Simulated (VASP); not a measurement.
# Which magnetic order does VSi2 take?, part 3 of 4

Aim: compare collinear orders of VSi2. The start is a cell from a database of measured crystal structures.

VASP 6.6.1, plane waves and PAW; the level of theory is named at each step.

Still holding for the runs below: The k-mesh is coarse for a metal.

So far. Step 5 (Magnetic order, start order AFM 3, signs +-+--+): The largest moment at the end is 1.22 μB, and the moments of the cell sum to 0.00 μB.

### 7. No spin polarisation

This step: PBEsol, DFT+U (V d 3 eV), no spin polarisation; plane waves and PAW (V, Si) (VASP 6.6.1).

A run without spin shows what magnetism as such gains.

INCAR

```
SYSTEM = VSi2
PREC = Normal
ENCUT = 350
EDIFF = 1E-06
NELM = 150
ISMEAR = 0
SIGMA = 0.05
LREAL = Auto
ALGO = Normal
GGA = PS
NBANDS = 57
LDAU = .TRUE.
LDAUTYPE = 2
LDAUL = 2 -1
LDAUU = 3 0
LDAUJ = 0 0
LDAUPRINT = 1
LASPH = .TRUE.
LMAXMIX = 4
LORBIT = 11
LWAVE = .FALSE.
LCHARG = .FALSE.
KPAR = 2
AMIX = 0.2
BMIX = 1E-04
AMIX_MAG = 0.8
BMIX_MAG = 1E-04
```

POSCAR

```
VSi2
1.0
    9.1452000000      0.0000000000      0.0000000000
   -2.2863000000      3.9599877613      0.0000000000
    0.0000000000      0.0000000000      6.3744000000
V Si
6 12
Direct
    0.0000000000      0.5000000000      0.3333333333
    0.5000000000      0.5000000000      0.3333333333
    0.2500000000      0.5000000000      0.6666666667
    0.7500000000      0.5000000000      0.6666666667
    0.2500000000      0.0000000000      0.0000000000
    0.7500000000      0.0000000000      0.0000000000
    0.1626000000      0.1626000000      0.3333333333
    0.6626000000      0.1626000000      0.3333333333
    0.0813000000      0.8374000000      0.6666666667
    0.5813000000      0.8374000000      0.6666666667
    0.4187000000      0.6748000000      0.0000000000
    0.9187000000      0.6748000000      0.0000000000
    0.3374000000      0.8374000000      0.3333333333
    0.8374000000      0.8374000000      0.3333333333
    0.4187000000      0.1626000000      0.6666666667
    0.9187000000      0.1626000000      0.6666666667
    0.0813000000      0.3252000000      0.0000000000
    0.5813000000      0.3252000000      0.0000000000
```

KPOINTS

```
Automatic mesh
0
Gamma
4 4 3
0 0 0
```

Potentials, in the order of the species: V and Si (PBE family, release 64).

Launch:

```
mpirun -np 2 vasp_std
```

The log of the run:

```text
[... set-up lines as in an earlier step ...]
 entering main loop
       N       E                     dE             d eps       ncg     rms          rms(c)
DAV:   1     0.467210099133E+03    0.46721E+03   -0.19957E+04  2052   0.971E+02
DAV:   2    -0.450106379590E+02   -0.51222E+03   -0.48650E+03  2052   0.299E+02
DAV:   3    -0.128905039446E+03   -0.83894E+02   -0.77986E+02  3218   0.112E+02
DAV:   4    -0.133486988033E+03   -0.45819E+01   -0.44740E+01  3400   0.341E+01
DAV:   5    -0.133619546329E+03   -0.13256E+00   -0.13127E+00  3400   0.576E+00    0.449E+01
DAV:   6    -0.116737511522E+03    0.16882E+02   -0.91025E+01  3292   0.593E+01    0.134E+01
DAV:   7    -0.116559954565E+03    0.17756E+00   -0.62310E+00  3312   0.134E+01    0.120E+01
DAV:   8    -0.116339635140E+03    0.22032E+00   -0.37012E+00  3184   0.142E+01    0.638E+00
DAV:   9    -0.115893231700E+03    0.44640E+00   -0.15471E+00  3304   0.120E+01    0.191E+00
DAV:  10    -0.115864816714E+03    0.28415E-01   -0.30062E-01  3200   0.352E+00    0.937E-01
DAV:  11    -0.115860270119E+03    0.45466E-02   -0.20010E-02  3272   0.742E-01    0.685E-01
DAV:  12    -0.115864411480E+03   -0.41414E-02   -0.15678E-02  2864   0.848E-01    0.480E-01
DAV:  13    -0.115867270603E+03   -0.28591E-02   -0.74269E-03  3216   0.425E-01    0.236E-01
DAV:  14    -0.115867439579E+03   -0.16898E-03   -0.18911E-03  2592   0.315E-01    0.127E-01
DAV:  15    -0.115867776913E+03   -0.33733E-03   -0.46331E-04  3344   0.114E-01    0.457E-02
DAV:  16    -0.115867759931E+03    0.16982E-04   -0.10413E-04  2688   0.601E-02    0.356E-02
DAV:  17    -0.115867821966E+03   -0.62034E-04   -0.66281E-05  3168   0.350E-02    0.204E-02
DAV:  18    -0.115867847895E+03   -0.25929E-04   -0.33011E-05  3008   0.278E-02    0.175E-02
DAV:  19    -0.115867854008E+03   -0.61130E-05   -0.17710E-05  2872   0.172E-02    0.767E-03
DAV:  20    -0.115867854819E+03   -0.81105E-06   -0.32553E-06  2072   0.108E-02
   1 F= -.11586785E+03 E0= -.11586251E+03  d E =-.106910E-01
```

Run time: 2.9 min. Hardware: 2 MPI ranks of AMD EPYC 7R43, shared host; peak memory 0.37 GiB.

Parts of OUTCAR (step 7):

```text
   k-points           NKPTS =     18   k-points in BZ     NKDIM =     18   number of bands    NBANDS=     57

   NELECT =      78.0000    total number of electrons

atom =   1  type =  1  l = 2

 onsite density matrix

spin component  1

  0.3753 -0.0000 -0.0023  0.0000  0.0089
 -0.0000  0.4312 -0.0000 -0.0572 -0.0000
 -0.0023 -0.0000  0.3374  0.0000 -0.0013
  0.0000 -0.0572  0.0000  0.3651  0.0000
  0.0089 -0.0000 -0.0013  0.0000  0.3651

spin component  2

 occupancies and eigenvectors

  o =  0.3320  v = -0.0000  0.5000 -0.0000  0.8660  0.0000  0.0000  0.0000  0.0000  0.0000  0.0000      0.0000  0.0000  0.0000  0.0000  0.0000  0.0000  0.0000  0.0000  0.0000  0.0000
  o =  0.3320  v =  0.0000  0.0000  0.0000  0.0000  0.0000 -0.0000  0.5000 -0.0000  0.8660  0.0000      0.0000  0.0000  0.0000  0.0000  0.0000  0.0000  0.0000  0.0000  0.0000  0.0000
  o =  0.3373  v = -0.0538 -0.0000 -0.9981 -0.0000 -0.0311  0.0000  0.0000  0.0000  0.0000  0.0000      0.0000  0.0000  0.0000  0.0000  0.0000  0.0000  0.0000  0.0000  0.0000  0.0000
  o =  0.3373  v =  0.0000  0.0000  0.0000  0.0000  0.0000 -0.0538 -0.0000 -0.9981 -0.0000 -0.0311      0.0000  0.0000  0.0000  0.0000  0.0000  0.0000  0.0000  0.0000  0.0000  0.0000
  o =  0.3600  v =  0.0000  0.0000  0.0000  0.0000  0.0000  0.5000  0.0000  0.0000  0.0000 -0.8660      0.0000  0.0000  0.0000  0.0000  0.0000  0.0000  0.0000  0.0000  0.0000  0.0000
  o =  0.3600  v =  0.5000  0.0000  0.0000  0.0000 -0.8660  0.0000  0.0000  0.0000  0.0000  0.0000      0.0000  0.0000  0.0000  0.0000  0.0000  0.0000  0.0000  0.0000  0.0000  0.0000
  o =  0.3806  v = -0.8644 -0.0000  0.0621  0.0000 -0.4990  0.0000  0.0000  0.0000  0.0000  0.0000      0.0000  0.0000  0.0000  0.0000  0.0000  0.0000  0.0000  0.0000  0.0000  0.0000
  o =  0.3806  v =  0.0000  0.0000  0.0000  0.0000  0.0000 -0.8644 -0.0000  0.0621  0.0000 -0.4990      0.0000  0.0000  0.0000  0.0000  0.0000  0.0000  0.0000  0.0000  0.0000  0.0000
  o =  0.4642  v =  0.0000  0.0000  0.0000  0.0000  0.0000 -0.0000  0.8660  0.0000 -0.5000 -0.0000      0.0000  0.0000  0.0000  0.0000  0.0000  0.0000  0.0000  0.0000  0.0000  0.0000
  o =  0.4642  v = -0.0000  0.8660  0.0000 -0.5000 -0.0000  0.0000  0.0000  0.0000  0.0000  0.0000      0.0000  0.0000  0.0000  0.0000  0.0000  0.0000  0.0000  0.0000  0.0000  0.0000

atom =   2  type =  1  l = 2

 onsite density matrix

spin component  1

spin component  2

 occupancies and eigenvectors

  o =  0.3320  v = -0.0000  0.5000 -0.0000  0.8660 -0.0000  0.0000  0.0000  0.0000  0.0000  0.0000      0.0000  0.0000  0.0000  0.0000  0.0000  0.0000  0.0000  0.0000  0.0000  0.0000
  o =  0.3320  v =  0.0000  0.0000  0.0000  0.0000  0.0000 -0.0000  0.5000 -0.0000  0.8660 -0.0000      0.0000  0.0000  0.0000  0.0000  0.0000  0.0000  0.0000  0.0000  0.0000  0.0000
  o =  0.3373  v = -0.0538 -0.0000 -0.9981 -0.0000 -0.0311  0.0000  0.0000  0.0000  0.0000  0.0000      0.0000  0.0000  0.0000  0.0000  0.0000  0.0000  0.0000  0.0000  0.0000  0.0000
  o =  0.3373  v =  0.0000  0.0000  0.0000  0.0000  0.0000 -0.0538 -0.0000 -0.9981 -0.0000 -0.0311      0.0000  0.0000  0.0000  0.0000  0.0000  0.0000  0.0000  0.0000  0.0000  0.0000
  o =  0.3600  v =  0.0000  0.0000  0.0000  0.0000  0.0000  0.5000 -0.0000  0.0000 -0.0000 -0.8660      0.0000  0.0000  0.0000  0.0000  0.0000  0.0000  0.0000  0.0000  0.0000  0.0000
  o =  0.3600  v =  0.5000 -0.0000  0.0000 -0.0000 -0.8660  0.0000  0.0000  0.0000  0.0000  0.0000      0.0000  0.0000  0.0000  0.0000  0.0000  0.0000  0.0000  0.0000  0.0000  0.0000
  o =  0.3806  v = -0.8644  0.0000  0.0621 -0.0000 -0.4990  0.0000  0.0000  0.0000  0.0000  0.0000      0.0000  0.0000  0.0000  0.0000  0.0000  0.0000  0.0000  0.0000  0.0000  0.0000
  o =  0.3806  v =  0.0000  0.0000  0.0000  0.0000  0.0000 -0.8644  0.0000  0.0621 -0.0000 -0.4990      0.0000  0.0000  0.0000  0.0000  0.0000  0.0000  0.0000  0.0000  0.0000  0.0000
[...]
o =  0.3347  v =  0.0000  1.0000  0.0000  0.0015 -0.0000  0.0000  0.0000  0.0000  0.0000  0.0000      0.0000  0.0000  0.0000  0.0000  0.0000  0.0000  0.0000  0.0000  0.0000  0.0000
  o =  0.3347  v =  0.0000  0.0000  0.0000  0.0000  0.0000  0.0000  1.0000  0.0000  0.0015 -0.0000      0.0000  0.0000  0.0000  0.0000  0.0000  0.0000  0.0000  0.0000  0.0000  0.0000
  o =  0.3569  v =  0.0000  0.0000  0.0000  0.0000  0.0000  0.9906  0.0000 -0.0942  0.0000  0.0990      0.0000  0.0000  0.0000  0.0000  0.0000  0.0000  0.0000  0.0000  0.0000  0.0000
  o =  0.3569  v =  0.9906  0.0000 -0.0942  0.0000  0.0990  0.0000  0.0000  0.0000  0.0000  0.0000      0.0000  0.0000  0.0000  0.0000  0.0000  0.0000  0.0000  0.0000  0.0000  0.0000
  o =  0.3859  v = -0.0975  0.0000  0.0202  0.0000  0.9950  0.0000  0.0000  0.0000  0.0000  0.0000      0.0000  0.0000  0.0000  0.0000  0.0000  0.0000  0.0000  0.0000  0.0000  0.0000
  o =  0.3859  v =  0.0000  0.0000  0.0000  0.0000  0.0000 -0.0975  0.0000  0.0202  0.0000  0.9950      0.0000  0.0000  0.0000  0.0000  0.0000  0.0000  0.0000  0.0000  0.0000  0.0000
  o =  0.4623  v =  0.0000  0.0000  0.0000  0.0000  0.0000  0.0000 -0.0015  0.0000  1.0000 -0.0000      0.0000  0.0000  0.0000  0.0000  0.0000  0.0000  0.0000  0.0000  0.0000  0.0000
  o =  0.4623  v =  0.0000 -0.0015  0.0000  1.0000 -0.0000  0.0000  0.0000  0.0000  0.0000  0.0000      0.0000  0.0000  0.0000  0.0000  0.0000  0.0000  0.0000  0.0000  0.0000  0.0000

 E-fermi :   9.9771

 k-point     1 :       0.0000    0.0000    0.0000
  band No.  band energies     occupation
    ...
     36       8.6163      2.00000
     37       9.2936      2.00000
     38       9.4819      2.00000
     39       9.7888      2.00000
     40       9.9012      1.96809
     41      10.3519      0.00000
     42      10.3989      0.00000
     43      11.0233      0.00000
     44      11.3908      0.00000
     45      11.3910      0.00000
    ...

 k-point     2 :       0.2500    0.0000    0.0000
  band No.  band energies     occupation
    ...
     37       9.0663      2.00000
     38       9.3296      2.00000
     39       9.5981      2.00000
     40       9.6943      2.00000
     41       9.9892      0.73143
     42      10.3693      0.00000
     43      11.2114      0.00000
     44      11.4840      0.00000
     45      11.5154      0.00000
     46      11.8086      0.00000
    ...

  Total       -2.6419642     -2.9021013     -3.8885559      0.2252854      0.0000000      0.0000000
  in kB      -18.3362765    -20.1417311    -26.9881161      1.5635695      0.0000000      0.0000000
  external PRESSURE =     -21.8220412 kB  Pullay stress =       0.0000000 kB

 POSITION                                       TOTAL-FORCE (eV/Angst)
 -----------------------------------------------------------------------------------
     -1.14315      1.97999      2.12480        -0.000000      0.000000     -0.000000
      3.42945      1.97999      2.12480        -0.000000      0.000000     -0.000000
      1.14315      1.97999      4.24960        -0.000000      0.000000     -0.000225
      5.71575      1.97999      4.24960        -0.000000      0.000000     -0.000225
      2.28630      0.00000      0.00000        -0.000000      0.000000      0.000225
      6.85890      0.00000      0.00000        -0.000000      0.000000      0.000225
      1.11526      0.64389      2.12480        -0.024748     -0.014288      0.000000
      5.68786      0.64389      2.12480        -0.024748     -0.014288      0.000000
     -1.17104      3.31609      4.24960        -0.040216     -0.001802     -0.015174
      3.40156      3.31609      4.24960        -0.040216     -0.001802     -0.015174
      2.28630      2.67220      0.00000         0.021669      0.033927      0.015174
      6.85890      2.67220      0.00000         0.021669      0.033927      0.015174
      1.17104      3.31609      2.12480         0.024748      0.014288     -0.000000
      5.74364      3.31609      2.12480         0.024748      0.014288     -0.000000
      3.45734      0.64389      4.24960         0.040216      0.001802     -0.015174
      8.02994      0.64389      4.24960         0.040216      0.001802     -0.015174
     -0.00000      1.28779      0.00000        -0.021669     -0.033927      0.015174
      4.57260      1.28779      0.00000        -0.021669     -0.033927      0.015174
 -----------------------------------------------------------------------------------
    total drift:                                0.000000      0.000000      0.000002

  FREE ENERGIE OF THE ION-ELECTRON SYSTEM (eV)
  ---------------------------------------------------
  free  energy   TOTEN  =      -115.8678548192 eV

  energy  without entropy=     -115.8571638164  energy(sigma->0) =     -115.86250932

[... 8 parts as in an earlier step ...]

[... 7 further parts left out ...]
```

This run has no spin polarisation, although V can carry a moment. A U on the itinerant d states of such a compound is hard to justify; it moves the bands at the Fermi level.

This step gave:

| Item | Value |
| --- | --- |
| electronic cycles | 20 |
| free energy (TOTEN) | -115.8679 eV |
| energy at zero smearing | -115.8625 eV |
| Fermi energy | 9.977 eV |

Energy at zero smearing: -115.86251 eV.

### 8. Summary

This step: collinear magnetic orders, PBEsol, DFT+U (V d 3 eV); plane waves and PAW (VASP 6.6.1).

No new run; the numbers come from the runs before.

Numbers from this step:

```yaml
mean_moment_in_the_lowest_run: 0.6733 μB
nearest_neighbour_exchange: 9.713 meV
```

Orders, by row:

| order | signs | energy above the lowest (meV/magnetic atom) | total moment (μB) | mean moment on carriers (μB) | gap on the mesh (eV) | signs at the end, of the atoms given a moment |
| --- | --- | --- | --- | --- | --- | --- |
| fm | ++++++ | 0 | 3.362 | 0.6733 | 0 | ++++++ |
| afm 2 | +++--- | 25.9 | -0.3903 | 0.6067 | 0 | +++--- |
| afm 3 | +-+--+ | 22.54 | 0 | 0.4063 | 0 | +-0000 |
| nm |  | 32.69 | 0 | 0 | 0 | - |

E = E0 - sum over pairs, each once, of J e_i.e_j with unit vectors; J > 0 favours parallel moments; fitted to the orders that kept their signs. Exchange, by row:

| pair | distance in the start cell (Å) | J (meV) |
| --- | --- | --- |
| V-V | 3.12 | 9.713 |

(Part 3 of 4 ends here.)

[Lines on the potential files, build, host, timing and source positions are cut from VASP's logs without a mark.]

[Logs are printed without paths, hosts, clocks, repeated set-up lines and the standing remarks that a program may print on its own settings, such as how far it seeks lower states.]

[Hosts, paths, dates, database ids (printed as entryN), source tags and the programs' standing remarks are cut or masked in the printed files.]

[Runs that stopped without an error message from VASP are left out.]

[In band tables of VASP the shares of atoms and orbitals are scaled to a sum of 1 inside the atoms' spheres.]
